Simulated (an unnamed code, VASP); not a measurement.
# Cross-check of HfS2 between VASP and the unnamed code

One calculation is typed for both programs; each brings its own data sets. How far apart do they land? Of the first pair: The structure shown is the start of the unnamed-code relaxation below; VASP solves that cell, so the two are compared at the walk's first step.

Main program and level: unnamed code; plane waves, with VASP 6.6.1 beside it; PBE with D3(BJ).

**1. Set-up**

Symmetry: P-3m1, No. 164, trigonal system. Conventional cell: a = 3.640 Å, b = 3.640 Å, c = 5.887 Å, α = 90.00°, β = 90.00°, γ = 120.00°. S has 3 Hf at 2.56 Å nearest. Hf has 6 S at 2.56 Å nearest. Farther neighbours and most contacts between anions are not listed.

**2. The unnamed code: relaxation, PBE with D3(BJ)**

The unnamed code runs on its PAW soft_1 files.

The two programs are compared at the cell with which this relaxation starts, whose forces are those of its first step.

File input.yaml:

```yaml
crystal:
  lattice:
    - [3.6400380729, 0.0, 0.0]
    - [-1.8200190364, 3.1523654419, 0.0]
    - [0.0, 0.0, 5.8871208162]
  atoms:
    - { symbol: S, position: [0.6666666667, 0.3333333333, 0.7513600839] }
    - { symbol: S, position: [0.3333333333, 0.6666666667, 0.2486399161] }
    - { symbol: Hf, position: [0.0, 0.0, 0.0] }
kpoints:
  mp_grid: { grid: [9, 9, 6] }
hamiltonian:
  xc: pbe
  dispersion: d3bj
  pseudopotentials: { kind: paw, paw: { folder: soft_1 } }
scf:
  occupations: { method: gaussian, width: 0.02 }
output:
  forces: true
  stress: true
  eigenvalues: true
relax:
  adjacent_minimum: "off"
  f_tol: 0.001
  max_steps: 60
  cell: { stress_tol: 0.01, fix: [volume] }
```

Run with:

```bash
$ dft run input.yaml --threads 4 --pin off --max-ram 10240MiB --backend cpu --events-out ev --progress --plain --runs-dir out
```

Numbers of over 12 decimals in the logs are rounded to 6 here.

The program printed:

```text
Engine: dft, aarch64-unknown-linux-gnu
Pseudopotentials: kind: paw
Pseudopotential: S, paw, valence charge 6, recommended cutoff 420 eV (normal), soft_1/S.paw
Pseudopotential: Hf, paw, valence charge 26, recommended cutoff 420 eV (normal), soft_1/Hf.paw
Functional definition: PBE
  parameter kappa = 0.804
  parameter beta = 0.066725
  exchange = pbe_x(kappa = kappa, mu = beta*pi^2/3)
  correlation = pbe_c(beta = beta)
Crystal: 3 atoms, lattice volume = 67.553 Å³
Basis set: ecut = 420 eV, 1315 PW (Γ), exchange–correlation on 50×50×80 points (8 copies of the dense FFT grid, shifted against one another)
Bands: 23, of which v1, the nominal top of the filled ones, is band 19 counted from 1 (18 counted from 0)
Symmetry: 12 space group operations
Space group: P-3m1 (ITA 164), of the structure as read, at distance tolerance 4.1e-5 Å
k-points: 62 of 486
Non-local potential: S, projectors of the file, l = 0: 2, l = 1: 2, l = 2: 1
Non-local potential: Hf, projectors of the file, l = 0: 3, l = 1: 2, l = 2: 2, l = 3: 3
PAW form: soft (Blöchl's): semilocal exchange-correlation on the pseudo side does not see the compensation charge
PAW one-centre angular grid: S, 110 points (default); XC on 64 Gauss nodes
PAW one-centre angular grid: Hf, 590 points (default); XC on 64 Gauss nodes
Initial density: superposition of atomic densities (chi_scale 0.1, normalization cell, long waves kept (reshape's long-wave potential 0.07 eV rms))
Initial wavefunctions: pseudopotential atomic-orbital guess
Functional: x = pbe(κ = 0.804, μ = 0.219515), c = pbe(β = 0.066725)
SCF iter   1: F=—  HF=-17533.461029 eV  |F-HF|=—  |Δ(HF+E_count)|=         —  Δρ=5.91e-2  dr2=6.85e0  ethr=3.10e-3  ⟨swp⟩=6.0  Hψ=6748  notcnv=0
preconditioner: auto → Resta (q_TF=auto, 2.479 Å⁻¹)  ε∞=5.0  [insulator: Δε(μ)=0.416 eV  Ē_g=12.323 eV  σ=0.020 eV  W_gap=1.00  n_scr=22 (ndim 8)  ℏωp=24.7 eV  f_vac=0.023  D(μ)=0.00/eV (n_scr^D=0)  ε∞_Penn≈5.0]
SCF iter   2: F=—  HF=-17532.169648 eV  |F-HF|=—  |Δ(HF+E_count)|=    1.29e0  Δρ=2.38e-2  dr2=6.03e-1  ethr=3.10e-3  ⟨swp⟩=3.0  Hψ=3295  notcnv=0
SCF iter   3: F=—  HF=-17532.011417 eV  |F-HF|=—  |Δ(HF+E_count)|=   1.58e-1  Δρ=1.18e-2  dr2=1.31e-1  ethr=1.59e-3  ⟨swp⟩=2.0  Hψ=2601  notcnv=0
SCF iter   4: F=—  HF=-17531.988471 eV  |F-HF|=—  |Δ(HF+E_count)|=   2.29e-2  Δρ=5.55e-3  dr2=2.07e-2  ethr=3.46e-4  ⟨swp⟩=2.7  Hψ=2900  notcnv=0
SCF iter   5: F=—  HF=-17531.990011 eV  |F-HF|=—  |Δ(HF+E_count)|=   1.54e-3  Δρ=1.87e-3  dr2=2.53e-3  ethr=5.45e-5  ⟨swp⟩=2.0  Hψ=2584  notcnv=0
SCF iter   6: F=—  HF=-17531.991476 eV  |F-HF|=—  |Δ(HF+E_count)|=   1.46e-3  Δρ=4.42e-4  dr2=1.71e-4  ethr=6.66e-6  ⟨swp⟩=2.1  Hψ=2672  notcnv=0
SCF iter   7: F=—  HF=-17531.991778 eV  |F-HF|=—  |Δ(HF+E_count)|=   3.03e-4  Δρ=1.16e-4  dr2=1.73e-5  ethr=4.49e-7  ⟨swp⟩=2.0  Hψ=2632  notcnv=0
SCF iter   8: F=—  HF=-17531.991890 eV  |F-HF|=—  |Δ(HF+E_count)|=   1.12e-4  Δρ=2.99e-5  dr2=6.65e-7  ethr=4.55e-8  ⟨swp⟩=2.0  Hψ=2358  notcnv=0
SCF iter   9: F=-17531.991892 eV  HF=-17531.991892 eV  |F-HF|=1.52e-7  |Δ(HF+E_count)|=   1.60e-6  Δρ=8.88e-6  dr2=7.53e-8  ethr=2.63e-10  ⟨swp⟩=8.4  Hψ=8060  notcnv=0
SCF 1 converged in 9 iterations: F = -17531.991892 eV  dr2 = 7.53e-8
  greatest PAW one-centre occupation: 0.999 electrons in one spin orbital (limit 2), on the Hf atom at site 2 (counted from 0), in its partial waves of l = 0
relax step   1: F+E_penalty+E_count = -17531.99189225 eV  Δ(F+E_penalty+E_count) = +0.000e0 eV  max|allowed force component| = 2.278e-1 eV/Å  Δτ_max = 0.0000 Å  P = -2.402 GPa  Ω = 67.553 Å³  fix = [volume]  reactions: volume -2.402 GPa  (9 SCF iters, dr2 threshold 1.00e-7 eV, accepted)
[...]
relax step   3: F+E_penalty+E_count = -17531.99738012 eV  Δ(F+E_penalty+E_count) = -5.488e-3 eV  max|allowed force component| = 2.097e-2 eV/Å  Δτ_max = 0.0198 Å  P = -1.228 GPa  Ω = 67.553 Å³  energy of the carried Pulay correction = -6.504e-18 eV  fix = [volume]  reactions: volume -1.228 GPa  (11 SCF iters, accepted)
[...]
relax step   4: F+E_penalty+E_count = -17531.99757565 eV  Δ(F+E_penalty+E_count) = -1.955e-4 eV  max|allowed force component| = 4.065e-4 eV/Å  Δτ_max = 0.0032 Å  P = -1.005 GPa  Ω = 67.553 Å³  energy of the carried Pulay correction = -1.084e-17 eV  fix = [volume]  reactions: volume -1.005 GPa  (5 SCF iters, dr2 threshold 5.49e-8 eV, accepted)
[...]
relax step   5: F+E_penalty+E_count = -17531.99757628 eV  Δ(F+E_penalty+E_count) = -6.249e-7 eV  max|allowed force component| = 7.015e-5 eV/Å  Δτ_max = 0.0001 Å  P = -1.011 GPa  Ω = 67.553 Å³  fix = [volume]  reactions: volume -1.011 GPa  (5 SCF iters, dr2 threshold 3.88e-10 eV, accepted)
[...]
relax step   6: F+E_penalty+E_count = -17531.99757434 eV  Δ(F+E_penalty+E_count) = +1.937e-6 eV  max|allowed force component| = 8.647e-5 eV/Å  Δτ_max = 0.0000 Å  P = -1.010 GPa  Ω = 67.553 Å³  fix = [volume]  reactions: volume -1.010 GPa  stress off target by 2.07e-3 GPa on what of the cell is left free  SCF on the basis re-selected at this cell (its energy is not comparable with the rows above)  (9 SCF iters)
basis re-selected at this cell: Δ(F+E_penalty+E_count) = +1.937e-6 eV, ΔP = +0.001 GPa vs the last step (what re-selecting the basis moved, of the pressure what is left beyond the Pulay correction that the steps carried, after the strain that the cell walked since its last selection, with what the two solves' SCF thresholds leave and, on support functions, any second-order correction that the steps lacked; it is no m [...]
SCF converged after 9 iterations
Free energy (F): -17531.997574 eV
Harris-Foulkes:  -17531.997574 eV  (|F-HF|=0.00e0)
Internal energy: -17531.997574 eV  (E = F + TS)
E sigma→0 (E₀):  -17531.997574 eV
Fermi energy:    8.869035 eV
--- Per-component energies (eV) ---
  E_band       = -235.962221
  E_kinetic    = 616.157335
  E_local      = -9530.769196  (includes V_loc(G=0)·N_el)
  E_nonlocal   = 130.024092
  E_hartree    = 4523.492011
  E_xc         = -443.932327
  E_vxc        = -419.611289  (∫ρ·V_xc dr)
  E_paw        = -8914.763543  (= ΣΔE_a)
  E_vpaw       = -78.747239  (= ΣTr[D̂ρ^β])
  E_aug_tail   = 0.000083  (compensation charges beyond the density's cutoff)
  E_ewald      = -3911.227936
  E_disp       = -0.978093  (pairwise vdW)
  E_smearing   = -0.000000  (= −TS)
  E_closure    = 0.000000  (closes the sum)
  Σ components = -17531.997574   (vs F -17531.997574, Δ=0.00e0)
--- Forces (eV/Å), atoms counted from 1 ---
  atom   1  S      0.00000000    -0.00000000    -0.00008647
  atom   2  S     -0.00000000     0.00000000     0.00008647
  atom   3  Hf     0.00000000    -0.00000000     0.00000000
  max |Σ_I F_I| component: 1.85e-17 eV/Å
--- Stress (GPa, compression-positive) ---
       -1.010674      -0.000000       0.000000
       -0.000000      -1.010674      -0.000000
        0.000000      -0.000000      -1.007565
  P = ⅓ Tr σ = -1.0096 GPa (-10.096 kbar)
--- Band table (eV; the first three rows and the last of 62) ---
  k-point 0: bands = [... 15 lower, 5.5874, 8.2734, 8.2734, 8.3214, 10.3149, 10.3149, 10.8954, 13.7055]
  k-point 1: bands = [... 15 lower, 5.5966, 7.8858, 8.2417, 8.2417, 10.3051, 10.3051, 11.0168, 13.8000]
  k-point 2: bands = [... 15 lower, 5.6155, 7.0363, 8.1791, 8.1791, 10.2851, 10.2851, 11.1463, 14.0014]
  k-point 61: bands = [... 15 lower, 4.6406, 6.1418, 6.5053, 6.5053, 11.1303, 11.6560, 11.6560, 14.5694]
--- Relaxed structure (5 steps of the walk, 4 accepted, 1 SCFs on fresh bases) ---
  F+E_penalty+E_count = -17531.99757434 eV   max|allowed force component| = 8.647e-5 eV/Å   (the final SCF, on the basis selected at the relaxed cell)
  cell:  # Å, volume = 67.5531 Å³
    - [3.625112, -2.874915268866276e-11, 0]
    - [-1.812556, 3.139439, 0]
    - [0, 0, 5.935700]
  atoms:
    - { symbol: S, position: [0.666667, 0.333333, 0.755256] }
    - { symbol: S, position: [0.333333, 0.666667, 0.244744] }
    - { symbol: Hf, position: [0, 0, 0] }
```

It took 9.8 s on 4 threads of Arm Neoverse V1, shared host; peak memory 0.43 GiB.

Reading the cycles: dr2 is the Hartree energy of the density residual (eV), the measure of convergence; HF is the Harris–Foulkes estimate of the energy, which meets the free energy F at convergence.

**3. VASP: single point, PBE with D3(BJ), start cell, pair 1**

The same cell, functional, mesh and smearing now go to VASP, with its own data sets.

Lines of VASP's logs that name or quote its potential files are left out.

File INCAR:

```
SYSTEM = HfS2
PREC = Accurate
ENCUT = 400
EDIFF = 1E-06
NELM = 120
ISMEAR = 0
SIGMA = 0.02
LREAL = .FALSE.
ALGO = Normal
GGA = PE
IVDW = 12
NBANDS = 17
LASPH = .TRUE.
LORBIT = 11
LWAVE = .FALSE.
LCHARG = .FALSE.
ISIF = 2
GGA_COMPAT = .FALSE.
EFERMI = MIDGAP
KPAR = 2
```

File POSCAR:

```
HfS2
1.0
    3.6400380000      0.0000000000      0.0000000000
   -1.8200190000      3.1523650000      0.0000000000
    0.0000000000      0.0000000000      5.8871210000
S Hf
2 1
Direct
    0.6666666138      0.3333332276      0.7513601300
    0.3333333862      0.6666667724      0.2486398700
    0.0000000000      0.0000000000      0.0000000000
```

File KPOINTS:

```
Automatic mesh
0
Gamma
9 9 6
0 0 0
```

PAW data sets: S and Hf_pv (PBE family, release 64).

Run with:

```bash
$ mpirun -np 2 vasp_std
```

The program printed:

```text
[banner, memory and clock lines left out]
running    2 mpi-ranks, on    1 nodes
 distrk:  each k-point on    1 cores,    2 groups
 distr:  one band on    1 cores,    1 groups

 POSCAR found type information on POSCAR S Hf
 POSCAR found :  2 types and       3 ions
 LDA part: xc-table for (Slater+PW92), standard interpolation
 POSCAR, INCAR and KPOINTS ok, starting setup
 FFT: planning ... GRIDC
 FFT: planning ... GRID_SOFT
 FFT: planning ... GRID
 WAVECAR not read
 entering main loop
       N       E                     dE             d eps       ncg     rms          rms(c)
DAV:   1     0.793283718742E+02    0.79328E+02   -0.96247E+03  2132   0.937E+02
DAV:   2    -0.201423523026E+02   -0.99471E+02   -0.96920E+02  2758   0.215E+02
DAV:   3    -0.246825037049E+02   -0.45402E+01   -0.45276E+01  2813   0.422E+01
DAV:   4    -0.247375589580E+02   -0.55055E-01   -0.55027E-01  2938   0.540E+00
DAV:   5    -0.247386699053E+02   -0.11109E-02   -0.11108E-02  2975   0.702E-01    0.475E+01
DAV:   6    -0.229820767782E+02    0.17566E+01   -0.49216E+00  2419   0.107E+01    0.359E+01
DAV:   7    -0.229353310579E+02    0.46746E-01   -0.15690E+00  2846   0.727E+00    0.393E+00
DAV:   8    -0.228900095209E+02    0.45322E-01   -0.21509E-01  2581   0.267E+00    0.166E+00
DAV:   9    -0.228862474878E+02    0.37620E-02   -0.26397E-02  2767   0.960E-01    0.639E-01
DAV:  10    -0.228863995125E+02   -0.15202E-03   -0.32629E-03  2646   0.307E-01    0.301E-01
DAV:  11    -0.228864592119E+02   -0.59699E-04   -0.10367E-04  2778   0.741E-02    0.184E-01
DAV:  12    -0.228864548313E+02    0.43806E-05   -0.30481E-05  2593   0.292E-02    0.254E-02
DAV:  13    -0.228864569237E+02   -0.20924E-05   -0.58759E-06  2753   0.138E-02    0.595E-03
DAV:  14    -0.228864570406E+02   -0.11683E-06   -0.49525E-07  1821   0.444E-03
   1 F= -.23865298E+02 E0= -.23865298E+02  d E =0.000000E+00
```

OUTCAR, selected parts (step 3):

```text
ion  position               nearest neighbor table
   1  0.667  0.333  0.751-   3 2.56   3 2.56   3 2.56
   2  0.333  0.667  0.249-   3 2.56   3 2.56   3 2.56
   3  0.000  0.000  0.000-   1 2.56   2 2.56   2 2.56   1 2.56   1 2.56   2 2.56

  LATTYP: Found a hexagonal cell.
 ALAT       =     3.6400380000
 C/A-ratio  =     1.6173240499

 Subroutine GETGRP returns: Found 12 space group operations
 (whereof 12 operations were pure point group operations)

The static configuration has the point symmetry D_3d.

 Found     62 irreducible k-points:

   k-points           NKPTS =     62   k-points in BZ     NKDIM =     62   number of bands    NBANDS=     17

   dimension x,y,z NGX =    24 NGY =   24 NGZ =   40
   dimension x,y,z NGXF=    48 NGYF=   48 NGZF=   80

   ENCUT  =  400.0 eV  29.40 Ry    5.42 a.u.   5.94  5.94  9.60*2*pi/ulx,y,z

   NELECT =      22.0000    total number of electrons

 k-points in reciprocal lattice and weights: Automatic mesh
   0.00000000  0.00000000  0.00000000       0.002
   0.11111111 -0.00000000  0.00000000       0.012
   0.22222222  0.00000000  0.00000000       0.012
   0.33333333  0.00000000  0.00000000       0.012
   0.44444444  0.00000000  0.00000000       0.012
   0.11111111  0.11111111  0.00000000       0.012
   0.22222222  0.11111111  0.00000000       0.025
   0.33333333  0.11111111  0.00000000       0.025
   0.44444444  0.11111111  0.00000000       0.012
[...]
0.33333333  0.22222222  0.50000000       0.025
   0.33333333  0.33333333  0.50000000       0.004

 average (electrostatic) potential at core
       1 -87.2574       2 -87.2574       3 -39.3935

 E-fermi :   3.7841

 k-point     1 :       0.0000    0.0000    0.0000
  band No.  band energies     occupation
    ...
      7       0.5494      2.00000
      8       0.5494      2.00000
      9       3.1536      2.00000
     10       3.1536      2.00000
     11       3.2694      2.00000
     12       5.2135      0.00000
     13       5.2135      0.00000
     14       5.7556      0.00000
     15       8.4970      0.00000
     16       8.4970      0.00000
    ...

 k-point     2 :       0.1111   -0.0000    0.0000
  band No.  band energies     occupation
    ...
      7       0.3869      2.00000
      8       0.6201      2.00000
      9       2.3069      2.00000
     10       2.8288      2.00000
     11       3.2564      2.00000
     12       5.2011      0.00000
     13       5.6000      0.00000
     14       5.9787      0.00000
     15       8.1672      0.00000
     16       8.4927      0.00000
    ...

 k-point     3 :       0.2222    0.0000    0.0000
  band No.  band energies     occupation
    ...
      7       0.1275      2.00000
      8       0.7717      2.00000
      9       0.8896      2.00000
     10       2.3150      2.00000
     11       2.8981      2.00000
     12       4.9024      0.00000
     13       6.2494      0.00000
     14       6.4765      0.00000
     15       8.4793      0.00000
     16       8.6743      0.00000
    ...

 Edisp (eV)   -0.97884

  Total      -1.30474    -1.30474    -1.15620     0.00000     0.00000     0.00000
  in kB     -30.94481   -30.94480   -27.42203     0.00000     0.00000     0.00000
  external pressure =      -29.77 kB  Pullay stress =        0.00 kB

  energy-cutoff  :      400.00
  volume of cell :       67.55
      direct lattice vectors                 reciprocal lattice vectors
     3.640038000  0.000000000  0.000000000     0.274722407  0.158611075  0.000000000
    -1.820019000  3.152365000  0.000000000     0.000000000  0.317222149  0.000000000
     0.000000000  0.000000000  5.887121000     0.000000000  0.000000000  0.169862315

 POSITION                                       TOTAL-FORCE (eV/Angst)
 -----------------------------------------------------------------------------------
      1.82002      1.05079      4.42335        -0.000000     -0.000000      0.292521
      0.00000      2.10158      1.46377         0.000000      0.000000     -0.292521
      0.00000      0.00000      0.00000         0.000000      0.000000      0.000000
 -----------------------------------------------------------------------------------
    total drift:                               -0.000000      0.000000     -0.000000

  FREE ENERGIE OF THE ION-ELECTRON SYSTEM (eV)
  ---------------------------------------------------
  free  energy   TOTEN  =       -23.8652979792 eV

  energy  without entropy=      -23.8652979792  energy(sigma->0) =      -23.86529798

 total charge
# of ion       s       p       d       tot
------------------------------------------
    1        1.343   2.417   0.000   3.760
    2        1.343   2.417   0.000   3.760
    3        0.307   6.507   1.412   8.226
--------------------------------------------------
tot          2.993  11.342   1.412  15.746

[... 3 further parts left out ...]
```

Harder data sets than Hf_pv exist (the GW ones), and pressures, volumes and forces can shift noticeably with them.

**4. Differences**

Known differences besides the potentials themselves: the data sets hold 38 valence electrons in the unnamed code (on its PAW soft_1 files) and 22 in VASP; the cutoff is 420 eV in the unnamed code and 400 eV in VASP. Total energies have different zeros and are not compared.

Forces (eV/Å; atoms numbered as in POSCAR):

| atom | unnamed code x, y, z | VASP x, y, z |
| --- | --- | --- |
| S1 | 0.000, 0.000, 0.228 | 0.000, 0.000, 0.293 |
| S2 | 0.000, 0.000, -0.228 | 0.000, 0.000, -0.293 |
| Hf3 | 0.000, 0.000, 0.000 | 0.000, 0.000, 0.000 |

The forces differ by 30 meV/Å r.m.s., which is 22.1 % of the r.m.s. force of 0.138 eV/Å (both taken over all components).

**5. The unnamed code: relaxation, PBE with D3(BJ)**

This run makes the geometry at which the two programs are then compared.

The structure compared here is the end of the unnamed-code relaxation.

This is the run of step 2 again, met here at its other cell.

**6. VASP: single point, PBE with D3(BJ), cell relaxed in part, pair 2**

The same cell, functional, mesh and smearing now go to VASP, with its own data sets.

INCAR, as its differences from that of step 3:

```diff
@@ -2,3 +2,3 @@
 PREC = Accurate
-ENCUT = 400
+ENCUT = 500
 EDIFF = 1E-06
```

File POSCAR:

```
HfS2
1.0
    3.6251121061      0.0000000000      0.0000000000
   -1.8125560530      3.1394391755      0.0000000000
    0.0000000000      0.0000000000      5.9356996554
S Hf
2 1
Direct
    0.6666666667      0.3333333333      0.7552559154
    0.3333333333      0.6666666667      0.2447440846
    0.0000000000      0.0000000000      0.0000000000
```

KPOINTS is that of step 3.

Run with:

```bash
$ mpirun -np 2 vasp_std
```

The program printed:

```text
[... set-up lines as in an earlier step ...]
 entering main loop
       N       E                     dE             d eps       ncg     rms          rms(c)
DAV:   1     0.917756091692E+02    0.91776E+02   -0.10763E+04  2108   0.111E+03
DAV:   2    -0.193350815276E+02   -0.11111E+03   -0.10829E+03  2801   0.238E+02
DAV:   3    -0.246470269155E+02   -0.53119E+01   -0.52965E+01  2786   0.463E+01
DAV:   4    -0.247119405221E+02   -0.64914E-01   -0.64877E-01  2930   0.591E+00
[...]
DAV:  12    -0.228975841850E+02    0.36090E-05   -0.31427E-05  2661   0.302E-02    0.263E-02
DAV:  13    -0.228975864581E+02   -0.22731E-05   -0.57122E-06  2688   0.139E-02    0.607E-03
DAV:  14    -0.228975866826E+02   -0.22450E-06   -0.64324E-07  2061   0.507E-03
   1 F= -.23875419E+02 E0= -.23875419E+02  d E =0.000000E+00
```

From OUTCAR (step 6):

```text
 Edisp (eV)   -0.97783

  Total      -0.68855    -0.68855    -0.63882    -0.00000     0.00000    -0.00000
  in kB     -16.33059   -16.33059   -15.15110    -0.00000     0.00000    -0.00000
  external pressure =      -15.94 kB  Pullay stress =        0.00 kB

 POSITION                                       TOTAL-FORCE (eV/Angst)
 -----------------------------------------------------------------------------------
      1.81256      1.04648      4.48297         0.000000     -0.000000      0.067726
     -0.00000      2.09296      1.45273        -0.000000      0.000000     -0.067726
      0.00000      0.00000      0.00000         0.000000      0.000000      0.000000
 -----------------------------------------------------------------------------------
    total drift:                                0.000000     -0.000000     -0.000000

  FREE ENERGIE OF THE ION-ELECTRON SYSTEM (eV)
  ---------------------------------------------------
  free  energy   TOTEN  =       -23.8754189048 eV

  energy  without entropy=      -23.8754189048  energy(sigma->0) =      -23.87541890

[... 1 part as in an earlier step ...]

[... 2 further parts left out ...]
[key lines of the parts left out:]
E-fermi :   3.7380
```

The run ends at a pressure of -1.59 GPa, with forces up to 0.068 eV/Å.

(Part 1 of 2 ends here.)

[Lines on the potential files, build, host, timing and source positions are cut from VASP's logs without a mark.]

[Logs are printed without paths, hosts, clocks, repeated set-up lines and the standing remarks that a program may print on its own settings, such as how far it seeks lower states.]

[Hosts, paths, dates, database ids (printed as entryN), source tags and the programs' standing remarks are cut or masked in the printed files.]

[VASP runs that did not converge can be left out without a line of their own.]
